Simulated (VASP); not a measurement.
# Lu2C (R-3m) in VASP: single point with PBEsol

Aim: the single point of Lu2C with PBEsol.

Program: VASP 6.6.1. These are calculated values, not measurements. Logs are shortened: lines on timing, memory, paths and dates and some standing lists are left out, and cuts for length are marked.

### Step 1. The cell of the first run

Symmetry: R-3m, No. 166, trigonal system. Conventional cell: a = 3.495 Å, b = 3.495 Å, c = 17.513 Å, α = 90.00°, β = 90.00°, γ = 120.00°. Lu (site symmetry 3m) has 3 C at 2.40 Å and 3 Lu at 3.29 Å within 3.3 Å. Within 3.2 Å of C (site symmetry -3m) lie 6 Lu at 2.40 Å.

### Step 2. Single point, PBEsol

INCAR

```
SYSTEM = Lu2C
PREC = Accurate ; ENCUT = 520
EDIFF = 1E-7 ; ISMEAR = -1
SIGMA = 0.05 ; LREAL = .False.
LASPH = .True. ; NELM = 80
ALGO = Normal ; ISIF = 2
LWAVE = .False. ; LCHARG = .True.
GGA = PS ; LELF = .True.
LVHAR = .True. ; NBANDS = 34
```

KPOINTS

```
regular mesh
0
Gamma
  10 10 10
  0 0 0
```

POSCAR

```
Lu2C
1.0
    1.7472529933      1.0087769860      5.8376808670
   -1.7472529933      1.0087769860      5.8376808670
    0.0000000000     -2.0175539720      5.8376808670
Lu C
2 1
Direct
    0.2408272300      0.2408272300      0.2408272300
    0.7591727700      0.7591727700      0.7591727700
    0.5000000000      0.5000000000      0.5000000000
```

Potentials or basis: VASP PAW PBE potentials, release 64 (Lu, C).

Run with:

```sh
> cat potpaw_PBE.64/Lu/POTCAR potpaw_PBE.64/C/POTCAR > POTCAR
> mpirun -np 1 vasp_std > vasp.out
```

OUTCAR:

```text
SYSTEM = Lu2C
   PREC = Accurate
   ENCUT = 520
   EDIFF = 1E-7
   ISMEAR = -1
   LREAL = .False.
   LASPH = .True.
   NELM = 80
   ISIF = 2
   GGA = PS

 ion  position               nearest neighbor table
   1  0.241  0.241  0.241-   3 2.40   3 2.40   3 2.40   2 3.29   2 3.29   2 3.29
   2  0.759  0.759  0.759-   3 2.40   3 2.40   3 2.40   1 3.29   1 3.29   1 3.29
   3  0.500  0.500  0.500-   1 2.40   2 2.40   1 2.40   1 2.40   2 2.40   2 2.40

  LATTYP: Found a trigonal (rhomboedric) cell.
 ALAT       =     6.1764910698
 COS(alpha) =     0.8399491642

  Lattice vectors:

 A1 = (   1.7472529933,   1.0087769860,   5.8376808670)
 A2 = (  -1.7472529933,   1.0087769860,   5.8376808670)
 A3 = (   0.0000000000,  -2.0175539720,   5.8376808670)

Analysis of symmetry for initial positions (statically):
=====================================================================
 Subroutine PRICEL returns:
 Original cell was already a primitive cell.

 Routine SETGRP: Setting up the symmetry group for a
 trigonal (rhombohedral) supercell.

 Subroutine GETGRP returns: Found 12 space group operations
 (whereof 12 operations were pure point group operations)
 out of a pool of 12 trial point group operations.

The static configuration has the point symmetry D_3d.

Analysis of symmetry for dynamics (positions and initial velocities):
=====================================================================
 Subroutine PRICEL returns:
 Original cell was already a primitive cell.

 Routine SETGRP: Setting up the symmetry group for a
 trigonal (rhombohedral) supercell.

 Subroutine GETGRP returns: Found 12 space group operations
 (whereof 12 operations were pure point group operations)
 out of a pool of 12 trial point group operations.

The dynamic configuration has the point symmetry D_3d.

 Subroutine INISYM returns: Found 12 space group operations
 (whereof 12 operations are pure point group operations),
 and found     1 'primitive' translations

----------------------------------------------------------------------------------------

                                     Primitive cell

  volume of cell :      61.7366

  direct lattice vectors                    reciprocal lattice vectors
     1.747252993  1.008776986  5.837680867     0.286163482  0.165216563  0.057100301
    -1.747252993  1.008776986  5.837680867    -0.286163482  0.165216563  0.057100301
     0.000000000 -2.017553972  5.837680867     0.000000000 -0.330433126  0.057100301

  length of vectors
     6.176491070  6.176491070  6.176491070     0.335330427  0.335330427  0.335330427

  position of ions in fractional coordinates (direct lattice)
     0.240827230  0.240827230  0.240827230
     0.759172770  0.759172770  0.759172770
     0.500000000  0.500000000  0.500000000

  ion indices of the primitive-cell ions
   primitive index   ion index
                 1           1
                 2           2
                 3           3

----------------------------------------------------------------------------------------

 KPOINTS: regular mesh

Automatic generation of k-mesh.
 Grid dimensions read from file:
 generate k-points for:   10   10   10

 Generating k-lattice:

  Cartesian coordinates                     Fractional coordinates (reciprocal lattice)
     0.028616348  0.016521656  0.005710030     0.100000000  0.000000000  0.000000000
    -0.028616348  0.016521656  0.005710030     0.000000000  0.100000000  0.000000000
     0.000000000 -0.033043313  0.005710030     0.000000000  0.000000000  0.100000000

  Length of vectors
     0.033533043  0.033533043  0.033533043

  Shift w.r.t. Gamma in fractional coordinates (k-lattice)
     0.000000000  0.000000000  0.000000000

 Subroutine IBZKPT returns following result:
 ===========================================

 Found    116 irreducible k-points:

 Following reciprocal coordinates:
            Coordinates               Weight
  0.000000  0.000000  0.000000      1.000000
  0.100000  0.000000  0.000000      6.000000
  0.200000  0.000000  0.000000      6.000000
  0.300000  0.000000 -0.000000      6.000000
  0.400000  0.000000  0.000000      6.000000
  0.500000  0.000000  0.000000      3.000000
[... 16 lines left out ...]
  0.300000  0.300000 -0.000000      6.000000
  0.400000  0.300000  0.000000     12.000000
 [... further k-points ...]
   k-points           NKPTS =    116   k-points in BZ     NKDIM =    116   number of bands    NBANDS=     34
   number of dos      NEDOS =    301   number of ions     NIONS =      3
   total plane-waves  NPLWV = 110592
   dimension x,y,z NGX =    48 NGY =   48 NGZ =   48
   dimension x,y,z NGXF=    96 NGYF=   96 NGZF=   96
   ions per type =               2   1
   NGX,Y,Z   is equivalent  to a cutoff of  12.92, 12.92, 12.92 a.u.
   NGXF,Y,Z  is equivalent  to a cutoff of  25.84, 25.84, 25.84 a.u.
 SYSTEM =  Lu2C
   PREC   = accura    normal or accurate (medium, high low for compatibility)
   ISTART =      0    job   : 0-new  1-cont  2-samecut
   ICHARG =      2    charge: 1-file 2-atom 10-const
   ISPIN  =      1    spin polarized calculation?
   LNONCOLLINEAR =      F non collinear calculations
   LSORBIT =      F    spin-orbit coupling
   LASPH  =      T    aspherical Exc in radial PAW
   ENCUT  =  520.0 eV  38.22 Ry    6.18 a.u.  11.48 11.48 11.48*2*pi/ulx,y,z
   NELM   =     80;   NELMIN=  2; NELMDL= -5     # of ELM steps
   EDIFF  = 0.1E-06   stopping-criterion for ELM
   LREAL  =      F    real-space projection
   EDIFFG = 0.1E-05   stopping-criterion for IOM
   NSW    =      0    number of steps for IOM
   IBRION =     -1    ionic relax: 0-MD 1-quasi-New 2-CG
   NFREE  =      0    steps in history (QN), initial steepest desc. (CG)
   ISIF   =      2    stress and relaxation
   ISYM   =      2    0-nonsym 1-usesym 2-fastsym
   POTIM  = 0.5000    time-step for ionic-motion
   TEBEG  =    0.0;   TEEND  =   0.0 temperature during run
   PSTRESS=    0.0 pullay stress
   NELECT =      54.0000    total number of electrons
   NUPDOWN=      -1.0000    fix difference up-down
   EMIN   =  10.00;   EMAX   =-10.00  energy-range for DOS
   EFERMI =   0.00;   METHOD = LEGACY
   ISMEAR =    -1;   SIGMA  =   0.05  broadening in eV -4-tet -1-fermi 0-gaus
   EFERMI_NEDOS =   21; number of points for ismear=-14 and -15
   IALGO  =     38    algorithm
   IMIX   =      4    mixing-type and parameters
     AMIX     =   0.40;   BMIX     =  1.00
     AMIX_MAG =   1.60;   BMIX_MAG =  1.00
  volume/ion in A,a.u.               =      20.58       138.87
  Fermi-wavevector in a.u.,A,eV,Ry     =   1.565640  2.958631 33.350988  2.451228
  Thomas-Fermi vector in A             =   2.668086
   LORBIT       =      0    0 simple, 1 ext, 2 COOP (PROOUT), +10 PAW based schemes
   GGA     = PS    functional components
   LHFCALC =     F    Hartree Fock is set to
   AEXX    =    0.0000 exact exchange contribution
   IVDW    =     0    specifies the selected vdW correction
   LEPSILON=     F    determine dielectric tensor
   LRPA    =     F    only Hartree local field effects (RPA)
 non-spin polarized calculation
  energy-cutoff  :      520.00
  volume of cell :       61.74
 maximum number of plane-waves:      1707
 NGX is ok and might be reduce to    48
   NGX = 23   NGY = 23   NGZ = 23

 number of electron      53.9999998 magnetization

 Free energy of the ion-electron system (eV)
  ---------------------------------------------------
  ext. energy  EPLUGINS =         0.00000000
  ---------------------------------------------------
  free energy    TOTEN  =       -20.64489814 eV

  energy without entropy =      -20.62562336  energy(sigma->0) =      -20.63526075

 E-fermi :   2.3537     XC(G=0): -11.1084

 val. band max:        2.3502684538   @ k =  -0.4000   0.2000   0.0000
 cond. band min:       2.3584328406   @ k =  -0.3000   0.5000   0.1000
 fundamental gap:      0.0081643867
 Fermi energy:         2.3536586946

 k-point     1 :       0.0000    0.0000    0.0000
  band No.  band energies     occupation
      1     -53.1186      2.00000
      2     -53.0848      2.00000
      3     -24.1148      2.00000
      4     -23.6699      2.00000
      5     -23.6699      2.00000
      6     -23.6016      2.00000
[... 26 lines left out ...]
     33       7.2057      0.00000
     34       8.2070      0.00000

 k-point     2 :       0.1000    0.0000    0.0000
  band No.  band energies     occupation
      1     -53.1161      2.00000
      2     -53.0838      2.00000
      3     -24.1004      2.00000
      4     -23.7129      2.00000
      5     -23.6811      2.00000
      6     -23.6371      2.00000
[... 26 lines left out ...]
     33       7.5202      0.00000
     34       8.2569      0.00000

 k-point     3 :       0.2000    0.0000    0.0000
  band No.  band energies     occupation
      1     -53.1094      2.00000
      2     -53.0816      2.00000
      3     -24.0643      2.00000
      4     -23.8158      2.00000
      5     -23.7238      2.00000
      6     -23.7094      2.00000
[... 26 lines left out ...]
     33       7.3094      0.00000
     34       8.5774      0.00000

 k-point     4 :       0.3000    0.0000   -0.0000
  band No.  band energies     occupation
      1     -53.1005      2.00000
      2     -53.0794      2.00000
      3     -24.0363      2.00000
      4     -23.9320      2.00000
      5     -23.8061      2.00000
      6     -23.7433      2.00000
[... 26 lines left out ...]
     33       7.8377      0.00000
     34       8.3126      0.00000

 k-point     5 :       0.4000    0.0000    0.0000
  band No.  band energies     occupation
      1     -53.0922      2.00000
      2     -53.0788      2.00000
      3     -24.0702      2.00000
      4     -24.0043      2.00000
      5     -23.8147      2.00000
      6     -23.7699      2.00000
[... 621 lines left out ...]
 k-point    22 :      -0.2000    0.2000    0.0000
  band No.  band energies     occupation
      1     -53.0965      2.00000
      2     -53.0783      2.00000
      3     -24.0327      2.00000
      4     -23.9312      2.00000
      5     -23.8784      2.00000
      6     -23.7374      2.00000
[... 26 lines left out ...]
     33       7.7621      0.00000
     34       9.3389      0.00000

 k-point    23 :       0.3000    0.3000   -0.0000
  band No.  band energies     occupation
      1     -53.1004      2.00000
      2     -53.0796      2.00000
      3     -24.0484      2.00000
      4     -23.9579      2.00000
      5     -23.7790      2.00000
      6     -23.7548      2.00000
[... 26 lines left out ...]
     33       7.4702      0.00000
     34       8.0715      0.00000

 k-point    24 :       0.4000    0.3000    0.0000
  band No.  band energies     occupation
      1     -53.0951      2.00000
      2     -53.0787      2.00000
      3     -24.0611      2.00000
      4     -24.0027      2.00000
      5     -23.8155      2.00000
      6     -23.7586      2.00000
[... 26 lines left out ...]
     33       8.3643      0.00000
     34       8.4825      0.00000

 [... further k-points ...]

------------------------ aborting loop because EDIFF is reached ----------------------------------------

  FORCE on cell =-STRESS in cart. coord.  units (eV):
  Direction    XX          YY          ZZ          XY          YZ          ZX
  --------------------------------------------------------------------------------------
  -------------------------------------------------------------------------------------
  Total       -0.9662966     -0.9662966     -0.5430971      0.0000000     -0.0000000      0.0000000
  in kB      -25.0771662    -25.0771662    -14.0943657      0.0000000     -0.0000000      0.0000000
  external PRESSURE =     -21.4162327 kB  Pullay stress =       0.0000000 kB

 VOLUME and BASIS-vectors are now :
 -----------------------------------------------------------------------------
  energy-cutoff  :      520.00
  volume of cell :       61.74
      direct lattice vectors                 reciprocal lattice vectors
     1.747252993  1.008776986  5.837680867     0.286163482  0.165216563  0.057100301
    -1.747252993  1.008776986  5.837680867    -0.286163482  0.165216563  0.057100301
     0.000000000 -2.017553972  5.837680867     0.000000000 -0.330433126  0.057100301

 POSITION                                       TOTAL-FORCE (eV/Angst)
 -----------------------------------------------------------------------------------
      0.00000      0.00000      4.21762        -0.000000      0.000000     -0.015030
      0.00000      0.00000     13.29543        -0.000000     -0.000000      0.015030
      0.00000      0.00000      8.75652         0.000000     -0.000000     -0.000000
 -----------------------------------------------------------------------------------
    total drift:                                0.000000      0.000000     -0.000000

  FREE ENERGIE OF THE ION-ELECTRON SYSTEM (eV)
  ---------------------------------------------------
  free  energy   TOTEN  =       -20.6448981351 eV

  energy  without entropy=      -20.6256233589  energy(sigma->0) =      -20.63526075
```

Wall time 5.9 min (1 thread of Intel Xeon Platinum 8559C (Emerald Rapids), shared host); peak memory 0.47 GiB.

What came out:

| Quantity | Value |
| --- | --- |
| Free energy | -20.6449 eV |
| Pressure | -2.1 GPa |
| Largest force | 0.015 eV/Å |
| Band gap on the k mesh | zero (bands 27 and 28 overlap by 0.22 eV) |

Forces on the atoms (eV/Å):
```
Lu   0.000  0.000 -0.015
Lu   0.000  0.000  0.015
C    0.000  0.000  0.000
```

Stress tensor (GPa, compression positive):
```
-2.51  0.00  0.00
 0.00 -2.51  0.00
 0.00  0.00 -1.41
```

Levels at points of the mesh, in eV from the Fermi level:
```csv
k point,band 25,band 26,band 27,band 28,band 29,band 30
"(0.00, 0.00, 0.00)",-2.22,-1.26,-1.26,2.53,2.53,2.67
"(0.50, 0.00, 0.00)",-1.67,-1.14,-0.32,-0.08,0.86,4.09
"(0.50, 0.50, 0.00)",-1.58,-1.24,-0.35,-0.17,1.50,4.12
"(0.50, 0.50, 0.50)",-1.18,-1.18,-0.64,1.14,2.78,2.78
```

Caveat: the PAW data sets were made with another functional, which shifts forces and pressure a little; spin-orbit coupling is left out, which moves the levels of the heavy elements.
